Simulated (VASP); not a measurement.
## Cr2CdSe4: magnetic orders

Wanted: the lowest of several collinear orders of Cr2CdSe4. The start is a cell from a database of measured crystal structures.

Program: VASP 6.6.1. Level of theory: PBE, DFT+U (Cr d 3.5 eV), spin-polarised, from parallel moments; plane waves and PAW (Cr_pv, Cd, Se), in the first sound run; inputs show where later runs differ. Results are calculated unless marked as measured.

Report form: the programs' logs are mostly left out.

### 1. The structure

The structure is cubic, space group Fd-3m (No. 227). Conventional cell: a = 10.740 Å, b = 10.740 Å, c = 10.740 Å, α = 90.00°, β = 90.00°, γ = 90.00°. Nearest to Cr lie 6 Se at 2.54 Å. Nearest to Cd lie 4 Se at 2.59 Å. Nearest to Se lie 3 Cr at 2.54 Å and 1 Cd at 2.59 Å. Farther neighbours and most contacts between anions are not listed.

### 2. Magnetic order, start order ferro

Each run starts from other signs of the moments at the same geometry and cutoff; gentle mixing helps it keep them. Any wave vector in a name is a fraction of the reciprocal vectors of the first cell as typed.

Contents of INCAR:

```
SYSTEM = Cr2CdSe4
PREC = Normal
ENCUT = 350
EDIFF = 1E-06
NELM = 150
ISMEAR = -1
SIGMA = 0.1
LREAL = .FALSE.
ALGO = Normal
GGA = PE
NBANDS = 77
ISPIN = 2
MAGMOM = 3 3 3 3 0 0 0 0 0 0 0 0 0 0
LDAU = .TRUE.
LDAUTYPE = 2
LDAUL = 2 -1 -1
LDAUU = 3.5 0 0
LDAUJ = 0 0 0
LDAUPRINT = 1
LASPH = .TRUE.
LMAXMIX = 4
LORBIT = 11
LWAVE = .FALSE.
LCHARG = .TRUE.
KPAR = 4
AMIX = 0.2
BMIX = 1E-04
AMIX_MAG = 0.8
BMIX_MAG = 1E-04
```

Contents of POSCAR:

```
Cr2CdSe4
1.0
    0.0000000000      5.3700000000      5.3700000000
    5.3700000000      0.0000000000      5.3700000000
    5.3700000000      5.3700000000      0.0000000000
Cr Cd Se
4 2 8
Direct
    0.6250000000      0.6250000000      0.6250000000
    0.1250000000      0.6250000000      0.6250000000
    0.6250000000      0.6250000000      0.1250000000
    0.6250000000      0.1250000000      0.6250000000
    0.0000000000      0.0000000000      0.0000000000
    0.2500000000      0.2500000000      0.2500000000
    0.3894000000      0.3894000000      0.3894000000
    0.4182000000      0.8606000000      0.8606000000
    0.3894000000      0.3894000000      0.8318000000
    0.8606000000      0.4182000000      0.8606000000
    0.8318000000      0.3894000000      0.3894000000
    0.8606000000      0.8606000000      0.8606000000
    0.3894000000      0.8318000000      0.3894000000
    0.8606000000      0.8606000000      0.4182000000
```

Contents of KPOINTS:

```
Automatic mesh
0
Gamma
6 6 6
0 0 0
```

PAW data sets: Cr_pv, Cd and Se (PBE family, release 64).

Run with:

```
$ mpirun -np 4 vasp_std
```

Elapsed: 81 s, on 4 MPI ranks of AMD EPYC 9R45, shared host; peak memory 1.8 GiB.

The magnetic state follows from one typed start and may not be the lowest. The gap is read on the k-mesh alone, so it is an upper bound where the band edges lie off the mesh.

This step gave:

```
electronic cycles                                 : 17
electrons                                         : 120
free energy (TOTEN)                               : -67.0524 eV
energy at zero smearing                           : -67.0478 eV
Fermi energy                                      : 4.068 eV
moment of the cell, from the last line of the log : 12.00 μB
metallic                                          : no
gap on the k-mesh                                 : 0.5823 eV
least direct gap on the k-mesh                    : 0.8186 eV
```

Spin moment in the PAW sphere by atom:

```csv
atom,spin moment in the PAW sphere (μB)
Cr1,3.24
Cr2,3.24
Cr3,3.24
Cr4,3.24
Cd5,0.00
Cd6,0.00
Se7,-0.15
Se8,-0.15
Se9,-0.15
Se10,-0.15
Se11,-0.15
Se12,-0.15
Se13,-0.15
Se14,-0.15
```

Force by atom:

```csv
atom,x (eV/Å),y (eV/Å),z (eV/Å),size
Cr1,0.000,0.000,0.000,0.000
Cr2,0.000,0.000,0.000,0.000
Cr3,0.000,0.000,0.000,0.000
Cr4,0.000,0.000,0.000,0.000
Cd5,0.000,0.000,0.000,0.000
Cd6,0.000,0.000,0.000,0.000
Se7,-0.093,-0.093,-0.093,0.161
Se8,0.093,-0.093,-0.093,0.161
Se9,0.093,0.093,-0.093,0.161
Se10,-0.093,0.093,-0.093,0.161
Se11,-0.093,0.093,0.093,0.161
Se12,0.093,0.093,0.093,0.161
Se13,0.093,-0.093,0.093,0.161
Se14,-0.093,-0.093,0.093,0.161
```

Spin density in the ac plane at fractional y = 0.389, with atoms of Se within 0.2 Å of it.

Ten even steps from '0' (-4.17 × 1e-2 e/Å³) to '9' (2.64 × 1e-2 e/Å³), each cell a mean:
```
455544554455553101013
355542354235554104511
356642168214665304950
257763049403577531441
257886202202578753000
357998520002579975311
457899753333578987543
556787765555567777655
556665555677655555655
555543223567753223455
555542000256753000135
555542143025653024224
556554379303553029844
566665557402565204655
566666553102577520135
566666654223579863224
556666665444689986444
556666665555678987655
556666666555667777655
555556665555555555555
555555555555554322334
```
Columns run along a (7.6 Å), rows up along c (7.6 Å). Atoms in or near the plane, at fractional coordinates: Se at (0.39, 0.39), Se at (0.39, 0.83), Se at (0.86, 0.86), Se at (0.83, 0.39).

Valence density in the ac plane at fractional y = 0.389, with atoms of Se within 0.2 Å of it. It is the smooth field of the valence electrons, not physical close to the nuclei.

Values in e/Å³, 11 rows by 16 columns, each cell a mean:
```
0.14 0.06 0.09 0.28 0.64 0.76 0.64 0.37 0.12 0.05 0.11 0.37 0.75 0.68 0.67 0.45
0.43 0.14 0.09 0.24 0.65 0.57 0.18 0.68 0.46 0.15 0.09 0.24 0.62 0.55 0.36 0.76
0.47 0.21 0.10 0.12 0.30 0.64 0.60 0.71 0.68 0.29 0.12 0.11 0.23 0.49 0.66 0.69
0.17 0.12 0.09 0.10 0.13 0.20 0.34 0.44 0.38 0.23 0.14 0.11 0.10 0.12 0.16 0.20
0.04 0.05 0.09 0.19 0.31 0.32 0.22 0.15 0.13 0.14 0.20 0.30 0.32 0.21 0.10 0.05
0.05 0.04 0.09 0.29 0.66 0.75 0.66 0.45 0.18 0.13 0.28 0.64 0.75 0.68 0.46 0.17
0.19 0.10 0.11 0.24 0.62 0.58 0.11 0.65 0.51 0.20 0.22 0.58 0.61 0.10 0.62 0.56
0.36 0.26 0.35 0.34 0.35 0.62 0.67 0.75 0.67 0.30 0.15 0.25 0.56 0.67 0.73 0.72
0.23 0.25 0.55 0.84 0.51 0.26 0.28 0.35 0.31 0.20 0.12 0.10 0.15 0.26 0.35 0.32
0.06 0.09 0.20 0.42 0.44 0.22 0.10 0.07 0.07 0.07 0.09 0.12 0.13 0.11 0.08 0.07
0.03 0.04 0.09 0.21 0.33 0.31 0.17 0.07 0.03 0.04 0.10 0.26 0.43 0.41 0.22 0.09
```
Columns run along a (7.6 Å), rows up along c (7.6 Å). Atoms in or near the plane, at fractional coordinates: Se at (0.39, 0.39), Se at (0.39, 0.83), Se at (0.86, 0.86), Se at (0.83, 0.39).

The largest moment at the end is 3.24 μB, and the moments of the cell sum to 12.00 μB.

### 3. Magnetic order, start order antiferro

This step: PBE, DFT+U (Cr d 3.5 eV), spin-polarised, from moments of both signs; plane waves and PAW (Cr_pv, Cd, Se) (VASP 6.6.1).

INCAR: that of step 2 with these lines changed.

```diff
@@ -12,3 +12,3 @@
 ISPIN = 2
-MAGMOM = 3 3 3 3 0 0 0 0 0 0 0 0 0 0
+MAGMOM = 3 3 -3 -3 0 0 0 0 0 0 0 0 0 0
 LDAU = .TRUE.
```

POSCAR is that of step 2.

KPOINTS is that of step 2.

Run with:

```
$ mpirun -np 4 vasp_std
```

The job ended after 2.5 min (4 MPI ranks; peak memory 2.5 GiB).

Numbers from this step:

```yaml
free_energy_toten: -66.8101 eV
energy_at_zero_smearing: -66.8073 eV
fermi_energy: 4.086 eV
gap_on_the_k_mesh: 0.6616 eV
least_direct_gap_on_the_k_mesh: 1.322 eV
```

Spin moment in the PAW sphere by atom:

```csv
atom,spin moment in the PAW sphere (μB)
Cr1,3.17
Cr2,3.17
Cr3,-3.17
Cr4,-3.17
Cd5,0.00
Cd6,0.00
Se7,0.05
Se8,0.05
Se9,-0.05
Se10,-0.05
Se11,0.05
Se12,0.05
Se13,-0.05
Se14,-0.05
```

Force by atom:

```csv
atom,x (eV/Å),y (eV/Å),z (eV/Å),size
Cr1,0.000,0.000,0.000,0.000
Cr2,0.000,0.000,0.000,0.000
Cr3,0.000,0.000,0.000,0.000
Cr4,0.000,0.000,0.000,0.000
Cd5,0.000,0.000,0.000,0.000
Cd6,0.000,0.000,0.000,0.000
Se7,-0.147,-0.126,-0.126,0.231
Se8,0.147,-0.126,-0.126,0.231
Se9,0.147,0.126,-0.126,0.231
Se10,-0.147,0.126,-0.126,0.231
Se11,-0.147,0.126,0.126,0.231
Se12,0.147,0.126,0.126,0.231
Se13,0.147,-0.126,0.126,0.231
Se14,-0.147,-0.126,0.126,0.231
```

Spin density in the ac plane at fractional y = 0.389, with atoms of Se within 0.2 Å of it.

Ten even steps from '0' (-3.83 × 1e-2 e/Å³) to '9' (4.02 × 1e-2 e/Å³), each cell a mean:
```
444434664344443357633
344432354223443115521
134430045102444202530
135542025302455411451
345664225522466643454
456776545654567765455
556777655555567776555
555666654444456666555
445555544433445555554
444443334433344333444
444443224554445422344
544554324775557852345
555555543797557984455
555555654698545896456
554445555566543566555
554444554455432245544
444444444444421123444
444444444444432223444
444455544444443333444
444455554444444555444
444445654444444577544
```
Columns run along a (7.6 Å), rows up along c (7.6 Å). Atoms in or near the plane, at fractional coordinates: Se at (0.39, 0.39), Se at (0.39, 0.83), Se at (0.86, 0.86), Se at (0.83, 0.39).

Valence density in the ac plane at fractional y = 0.389, with atoms of Se within 0.2 Å of it. It is the smooth field of the valence electrons, not physical close to the nuclei.

Values in e/Å³, 11 rows by 16 columns, each cell a mean:
```
0.14 0.06 0.09 0.28 0.64 0.76 0.64 0.37 0.12 0.05 0.11 0.37 0.75 0.68 0.67 0.45
0.43 0.14 0.09 0.24 0.65 0.57 0.18 0.68 0.46 0.15 0.09 0.24 0.63 0.55 0.35 0.76
0.47 0.21 0.10 0.12 0.30 0.64 0.61 0.72 0.68 0.29 0.12 0.11 0.23 0.49 0.66 0.69
0.17 0.12 0.09 0.10 0.13 0.20 0.34 0.44 0.38 0.23 0.14 0.11 0.10 0.12 0.16 0.20
0.04 0.05 0.09 0.19 0.31 0.32 0.22 0.15 0.13 0.14 0.20 0.30 0.32 0.21 0.10 0.05
0.05 0.04 0.09 0.28 0.66 0.75 0.66 0.45 0.18 0.13 0.28 0.64 0.76 0.68 0.46 0.17
0.19 0.10 0.11 0.24 0.62 0.58 0.11 0.65 0.51 0.20 0.22 0.58 0.61 0.10 0.62 0.56
0.36 0.26 0.35 0.34 0.35 0.62 0.67 0.74 0.67 0.30 0.15 0.25 0.56 0.67 0.73 0.72
0.23 0.25 0.55 0.84 0.51 0.26 0.29 0.35 0.31 0.20 0.12 0.10 0.15 0.26 0.35 0.32
0.06 0.09 0.20 0.42 0.44 0.22 0.10 0.07 0.07 0.07 0.09 0.12 0.13 0.11 0.08 0.07
0.03 0.04 0.09 0.21 0.33 0.31 0.17 0.07 0.03 0.04 0.10 0.26 0.43 0.41 0.22 0.09
```
Columns run along a (7.6 Å), rows up along c (7.6 Å). Atoms in or near the plane, at fractional coordinates: Se at (0.39, 0.39), Se at (0.39, 0.83), Se at (0.86, 0.86), Se at (0.83, 0.39).

The largest moment at the end is 3.17 μB, and the moments of the cell sum to 0.00 μB.

### 4. Magnetic order, start order ferri

INCAR: that of step 3 with these lines changed.

```diff
@@ -12,3 +12,3 @@
 ISPIN = 2
-MAGMOM = 3 3 -3 -3 0 0 0 0 0 0 0 0 0 0
+MAGMOM = 3 3 3 -3 0 0 0 0 0 0 0 0 0 0
 LDAU = .TRUE.
@@ -23,3 +23,3 @@
 LWAVE = .FALSE.
-LCHARG = .TRUE.
+LCHARG = .FALSE.
 KPAR = 4
```

POSCAR is that of step 3.

KPOINTS is that of step 3.

Run with:

```
$ mpirun -np 4 vasp_std
```

The job ended after 2.7 min (4 MPI ranks; peak memory 2.6 GiB).

Spin moment in the PAW sphere by atom:

```csv
atom,spin moment in the PAW sphere (μB)
Cr1,3.21
Cr2,3.21
Cr3,3.21
Cr4,-3.13
Cd5,0.00
Cd6,0.00
Se7,-0.05
Se8,-0.05
Se9,-0.05
Se10,-0.15
Se11,-0.05
Se12,-0.05
Se13,-0.15
Se14,-0.05
```

The largest moment at the end is 3.21 μB, and the moments of the cell sum to 6.00 μB.

### 5. Summary

This step: collinear magnetic orders, PBE, DFT+U (Cr d 3.5 eV); plane waves and PAW (VASP 6.6.1).

Derived from the runs above.

This step gave:

* mean moment in the lowest run: 3.241 μB

Orders, by row:

```csv
order,signs,energy above the lowest (meV/magnetic atom),total moment (μB),mean moment on carriers (μB),gap on the mesh (eV),"signs at the end, of the atoms given a moment"
ferro,++++,0,12,3.241,0.5823,++++
antiferro,++--,60.13,0,3.17,0.6616,++--
ferri,+++-,45.13,6.001,3.188,0.6226,+++-
```

### 6. Summary of results

| Item | Value |
| --- | --- |
| lowest order | fm |
| mean moment in the lowest run | 3.24 μB |

In words: The lowest run started as ferro and holds 3.24 μB on average over the atoms that were given a moment; the next state, from ferri, lies 45.1 meV a magnetic atom higher. It ends with the signs ++++ and a net moment of 12.00 μB a cell: all moments parallel. The cell was not relaxed for each state; their pressures run from 4.7 to 4.8 GPa, which can move the order. Only these collinear orders were tried, and their comparison leaves spin-orbit coupling out.

[Lines on the potential files, build, host, timing and source positions are cut from VASP's logs without a mark.]

[Logs are printed without paths, hosts, clocks, repeated set-up lines and the standing remarks that a program may print on its own settings, such as how far it seeks lower states.]

[Hosts, paths, dates, database ids (printed as entryN), source tags and the programs' standing remarks are cut or masked in the printed files.]

[Runs that stopped without an error message from VASP are left out.]

[In band tables of VASP the shares of atoms and orbitals are scaled to a sum of 1 inside the atoms' spheres.]
